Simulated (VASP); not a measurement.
# TiGa3 (I4/mmm) in VASP: further runs

The runs below take TiGa3 through single point, with PBEsol.

Program: VASP 6.6.1. These are calculated values, not measurements. Logs are shortened: lines on timing, memory, paths and dates and some standing lists are left out, and cuts for length are marked.

## Step 1: The cell of the first run

It takes space group I4/mmm (No. 139, tetragonal). Conventional cell: a = 3.820 Å, b = 3.820 Å, c = 8.590 Å, α = 90.00°, β = 90.00°, γ = 90.00°. Within 3.6 Å of Ti (site symmetry 4/mmm) lie 12 Ga at 2.70 to 2.87 Å. Within 3.6 Å of Ga (site symmetry 4/mmm) lie 4 Ti at 2.70 Å and 8 Ga at 2.87 Å. Within 3.6 Å of Ga (site symmetry -4m2) lie 8 Ga at 2.70 to 2.87 Å and 4 Ti at 2.87 Å.

## Step 2: Single point, PBEsol (biaxial strain in the a-b plane: +2.0 %, then relaxed in part)

The input, INCAR:

```
PREC = Accurate
ENCUT = 520
EDIFF = 1E-6
ISMEAR = 0
SIGMA = 0.1
LREAL = F
LASPH = T
NELM = 100
ALGO = Fast
ISIF = 2
LWAVE = F
LCHARG = F
GGA = PS
NBANDS = 61
```

The input, KPOINTS:

```
regular mesh
0
Gamma
  10 10 4
```

The input, POSCAR:

```
TiGa3
1.0
    3.8204688825      0.0000000000      0.0000000000
    0.0000000000      3.8204688825      0.0000000000
    0.0000000000      0.0000000000      8.5895792609
Ti Ga
2 6
Direct
    0.0000000000      0.0000000000      0.0000000000
    0.5000000000      0.5000000000      0.5000000000
    0.5000000000      0.5000000000      0.0000000000
    0.0000000000      0.5000000000      0.2500000000
    0.5000000000      0.0000000000      0.2500000000
    0.0000000000      0.0000000000      0.5000000000
    0.5000000000      0.0000000000      0.7500000000
    0.0000000000      0.5000000000      0.7500000000
```

Potentials or basis: VASP PAW PBE potentials, release 64 (Ti_sv, Ga_d).

On the command line:

```bash
> cat potpaw_PBE.64/Ti_sv/POTCAR potpaw_PBE.64/Ga_d/POTCAR > POTCAR
> mpirun -np 1 vasp_std > vasp.out
```

OUTCAR:

```text
PREC = Accurate
   ENCUT = 520
   EDIFF = 1E-6
   ISMEAR = 0
   LREAL = F
   LASPH = T
   NELM = 100
   ISIF = 2
   GGA = PS

 ion  position               nearest neighbor table
   1  0.000  0.000  0.000-   3 2.70   3 2.70   3 2.70   3 2.70   8 2.87   4 2.87   4 2.87   8 2.87
                             5 2.87   5 2.87   7 2.87   7 2.87
   2  0.500  0.500  0.500-   6 2.70   6 2.70   6 2.70   6 2.70   8 2.87   5 2.87   5 2.87   7 2.87
                             4 2.87   4 2.87   8 2.87   7 2.87
   3  0.500  0.500  0.000-   1 2.70   1 2.70   1 2.70   1 2.70   8 2.87   4 2.87   5 2.87   7 2.87
                             5 2.87   4 2.87   8 2.87   7 2.87
   4  0.000  0.500  0.250-   5 2.70   5 2.70   5 2.70   5 2.70   6 2.87   1 2.87   2 2.87   6 2.87
                             2 2.87   3 2.87   3 2.87   1 2.87
   5  0.500  0.000  0.250-   4 2.70   4 2.70   4 2.70   4 2.70   6 2.87   2 2.87   3 2.87   2 2.87
                             1 2.87   3 2.87   6 2.87   1 2.87
   6  0.000  0.000  0.500-   2 2.70   2 2.70   2 2.70   2 2.70   8 2.87   4 2.87   4 2.87   8 2.87
                             5 2.87   5 2.87   7 2.87   7 2.87
   7  0.500  0.000  0.750-   8 2.70   8 2.70   8 2.70   8 2.70   1 2.87   2 2.87   3 2.87   2 2.87
                             1 2.87   6 2.87   3 2.87   6 2.87
   8  0.000  0.500  0.750-   7 2.70   7 2.70   7 2.70   7 2.70   1 2.87   1 2.87   6 2.87   2 2.87
                             2 2.87   3 2.87   3 2.87   6 2.87

  LATTYP: Found a simple tetragonal cell.
 ALAT       =     3.8204688825
 C/A-ratio  =     2.2483049922

  Lattice vectors:

 A1 = (   3.8204688825,   0.0000000000,   0.0000000000)
 A2 = (   0.0000000000,   3.8204688825,   0.0000000000)
 A3 = (   0.0000000000,   0.0000000000,   8.5895792609)

Analysis of symmetry for initial positions (statically):
=====================================================================
 Subroutine PRICEL returns following result:

  LATTYP: Found a body centered tetragonal cell.
 ALAT       =     3.8204688825
 C/A-ratio  =     2.2483049922

  Lattice vectors:

 A1 = (   1.9102344413,  -1.9102344413,  -4.2947896305)
 A2 = (  -1.9102344413,   1.9102344413,  -4.2947896305)
 A3 = (   1.9102344413,   1.9102344412,   4.2947896305)

   2 primitive cells build up your supercell.

 Routine SETGRP: Setting up the symmetry group for a
 simple tetragonal supercell.

 Subroutine GETGRP returns: Found 16 space group operations
 (whereof 16 operations were pure point group operations)
 out of a pool of 16 trial point group operations.

The static configuration has the point symmetry D_4h.

Analysis of symmetry for dynamics (positions and initial velocities):
=====================================================================
 Subroutine PRICEL returns following result:

[... 134 lines left out ...]
   NELECT =     102.0000    total number of electrons
   NUPDOWN=      -1.0000    fix difference up-down
   EMIN   =  10.00;   EMAX   =-10.00  energy-range for DOS
   EFERMI =   0.00;   METHOD = LEGACY
   ISMEAR =     0;   SIGMA  =   0.10  broadening in eV -4-tet -1-fermi 0-gaus
   EFERMI_NEDOS =   21; number of points for ismear=-14 and -15
   IALGO  =     68    algorithm
   IMIX   =      4    mixing-type and parameters
     AMIX     =   0.40;   BMIX     =  1.00
     AMIX_MAG =   1.60;   BMIX_MAG =  1.00
  volume/ion in A,a.u.               =      15.67       105.76
  Fermi-wavevector in a.u.,A,eV,Ry     =   1.528292  2.888054 31.778828  2.335678
  Thomas-Fermi vector in A             =   2.636071
   LORBIT       =      0    0 simple, 1 ext, 2 COOP (PROOUT), +10 PAW based schemes
   GGA     = PS    functional components
   LHFCALC =     F    Hartree Fock is set to
   AEXX    =    0.0000 exact exchange contribution
   IVDW    =     0    specifies the selected vdW correction
   LEPSILON=     F    determine dielectric tensor
   LRPA    =     F    only Hartree local field effects (RPA)
 non-spin polarized calculation
 RMM-DIIS sequential band-by-band and
 Gauss-broadening in eV      SIGMA  =   0.10
  energy-cutoff  :      520.00
  volume of cell :      125.37
 maximum number of plane-waves:      3408
   NGX = 15   NGY = 15   NGZ = 31

 number of electron     102.0000128 magnetization

 Free energy of the ion-electron system (eV)
  ---------------------------------------------------
  ext. energy  EPLUGINS =         0.00000000
  ---------------------------------------------------
  free energy    TOTEN  =       -40.19048998 eV

  energy without entropy =      -40.17447585  energy(sigma->0) =      -40.18248291

 E-fermi :   7.5399     XC(G=0): -12.1296

 val. band max:        7.5323124268   @ k =   0.2000   0.0000   0.2500
 cond. band min:       7.5882173467   @ k =   0.4000   0.0000   0.2500
 fundamental gap:      0.0559049199
 Fermi energy:         7.5399352558

 k-point     1 :       0.0000    0.0000    0.0000
  band No.  band energies     occupation
      1     -49.0033      2.00000
      2     -49.0033      2.00000
      3     -25.4227      2.00000
      4     -25.4227      2.00000
      5     -25.4226      2.00000
      6     -25.4226      2.00000
[... 1525 lines left out ...]
     60      11.4524      0.00000
     61      11.9516      0.00000

 [... further k-points ...]

------------------------ aborting loop because EDIFF is reached ----------------------------------------

  FORCE on cell =-STRESS in cart. coord.  units (eV):
  Direction    XX          YY          ZZ          XY          YZ          ZX
  --------------------------------------------------------------------------------------
  -------------------------------------------------------------------------------------
  Total       -3.7284314     -3.7284314      0.1018609      0.0000000      0.0000000      0.0000000
  in kB      -47.6465556    -47.6465556      1.3017065      0.0000000      0.0000000      0.0000000
  external PRESSURE =     -31.3304682 kB  Pullay stress =       0.0000000 kB

 VOLUME and BASIS-vectors are now :
 -----------------------------------------------------------------------------
  energy-cutoff  :      520.00
  volume of cell :      125.37
      direct lattice vectors                 reciprocal lattice vectors
     3.820468883  0.000000000  0.000000000     0.261747977  0.000000000  0.000000000
     0.000000000  3.820468883  0.000000000     0.000000000  0.261747977  0.000000000
     0.000000000  0.000000000  8.589579261     0.000000000  0.000000000  0.116420138

 POSITION                                       TOTAL-FORCE (eV/Angst)
 -----------------------------------------------------------------------------------
      0.00000      0.00000      0.00000         0.000000      0.000000      0.000000
      1.91023      1.91023      4.29479         0.000000      0.000000      0.000000
      1.91023      1.91023      0.00000        -0.000000     -0.000000     -0.000000
      0.00000      1.91023      2.14739         0.000000      0.000000      0.000000
      1.91023      0.00000      2.14739         0.000000      0.000000     -0.000000
      0.00000      0.00000      4.29479         0.000000      0.000000      0.000000
      1.91023      0.00000      6.44218         0.000000      0.000000      0.000000
      0.00000      1.91023      6.44218         0.000000      0.000000     -0.000000
 -----------------------------------------------------------------------------------
    total drift:                                0.000000      0.000000      0.000000

  FREE ENERGIE OF THE ION-ELECTRON SYSTEM (eV)
  ---------------------------------------------------
  free  energy   TOTEN  =       -40.1904899767 eV

  energy  without entropy=      -40.1744758483  energy(sigma->0) =      -40.18248291
```

stdout:

```text
POSCAR found type information on POSCAR TiGa
 POSCAR found :  2 types and       8 ions
 scaLAPACK will be used
 -----------------------------------------------------------------------------
|                                                                             |
|                                                                             |
[... 30 lines left out ...]
WARNING in EDDRMM: call to ZHEGV failed, returncode =   6  3     57
WARNING in EDDRMM: call to ZHEGV failed, returncode =   6  3     16
WARNING in EDDRMM: call to ZHEGV failed, returncode =   8  4     52
WARNING in EDDRMM: call to ZHEGV failed, returncode =   8  4     57
WARNING in EDDRMM: call to ZHEGV failed, returncode =   6  3     43
WARNING in EDDRMM: call to ZHEGV failed, returncode =   8  4     16
WARNING in EDDRMM: call to ZHEGV failed, returncode =   8  4     22
WARNING in EDDRMM: call to ZHEGV failed, returncode =   6  3     49
```

Run time: 47 min. Hardware: 1 thread of Intel Xeon 8259CL, shared host; peak memory 0.47 GiB.

Results:

```
Free energy            : -40.1905 eV
Pressure               : -3.1 GPa
Band gap on the k mesh : zero (bands 51 and 52 overlap by 2.58 eV)
```

Stress tensor (GPa, compression positive):
```
-4.76  0.00  0.00
 0.00 -4.76  0.00
 0.00  0.00  0.13
```

Caveat: the cell differs from its parent crystal (biaxial strain in the a-b plane: +2.0 %, then relaxed in part); the cell stands under tension; the PAW data sets were made with another functional, which shifts forces and pressure a little.

## Step 3: Single point, PBEsol (biaxial strain in the a-b plane: +3.0 %)

The input, INCAR:

```
ALGO = Fast
EDIFF = 1E-6
ENCUT = 520
GGA = PS
ISIF = 2
ISMEAR = 0
LASPH = True
LCHARG = False
LREAL = False
LWAVE = False
NBANDS = 61
NELM = 80
PREC = Accurate
SIGMA = 0.1
```

The input, KPOINTS:

```
k-points
0
Gamma
  10 10 4
```

POSCAR, as its differences from that of step 2:

```diff
@@ -2,5 +2,5 @@
 1.0
-    3.8204688825      0.0000000000      0.0000000000
-    0.0000000000      3.8204688825      0.0000000000
-    0.0000000000      0.0000000000      8.5895792609
+    3.8579244598      0.0000000000      0.0000000000
+    0.0000000000      3.8579244598      0.0000000000
+    0.0000000000      0.0000000000      8.5202369547
 Ti Ga
```

Potentials or basis: VASP PAW PBE potentials, release 64 (Ti_sv, Ga_d).

On the command line:

```bash
> cat potpaw_PBE.64/Ti_sv/POTCAR potpaw_PBE.64/Ga_d/POTCAR > POTCAR
> mpirun -np 1 vasp_std > vasp.out
```

Run time: 48 min. Hardware: 1 thread of Intel Xeon 8259CL, shared host; peak memory 0.49 GiB.

Results (log left out):

```yaml
Free_energy: -40.0997 eV
Pressure: -4.2 GPa
Band_gap_on_the_k_mesh: zero (bands 51 and 52 overlap by 2.41 eV)
```

Stress tensor (GPa, compression positive):
```
-6.68  0.00  0.00
 0.00 -6.68  0.00
 0.00  0.00  0.75
```

Levels at points of the mesh, in eV from the Fermi level:
| k point | band 47 | band 48 | band 49 | band 50 | band 51 | band 52 | band 53 | band 54 | band 55 | band 56 |
| --- | --- | --- | --- | --- | --- | --- | --- | --- | --- | --- |
| (0.00, 0.00, 0.00) | -1.38 | -1.38 | -1.26 | 0.02 | 0.10 | 0.86 | 0.86 | 1.02 | 1.05 | 1.90 |
| (0.50, 0.00, 0.00) | -1.18 | -1.18 | -0.94 | -0.94 | 0.21 | 0.21 | 1.49 | 1.49 | 1.73 | 1.73 |
| (0.50, 0.50, 0.00) | -3.05 | -3.05 | -2.32 | -2.32 | -0.96 | -0.96 | 1.63 | 1.63 | 1.84 | 1.90 |
| (0.00, 0.00, 0.50) | -1.39 | -1.39 | -0.35 | -0.35 | 1.04 | 1.04 | 1.32 | 1.32 | 1.32 | 1.32 |
| (0.50, 0.00, 0.50) | -1.25 | -1.25 | -0.16 | -0.16 | 0.45 | 0.45 | 1.49 | 1.49 | 2.57 | 2.57 |
| (0.50, 0.50, 0.50) | -2.01 | -2.01 | -2.01 | -2.01 | -1.38 | -1.38 | 1.49 | 1.49 | 1.63 | 1.63 |

Caveat: the cell differs from its parent crystal (biaxial strain in the a-b plane: +3.0 %); the stress differs along the axes, from -7 to 1 GPa; the PAW data sets were made with another functional, which shifts forces and pressure a little.

The gap in the log of VASP goes by the Fermi energy; the results here count the filled bands.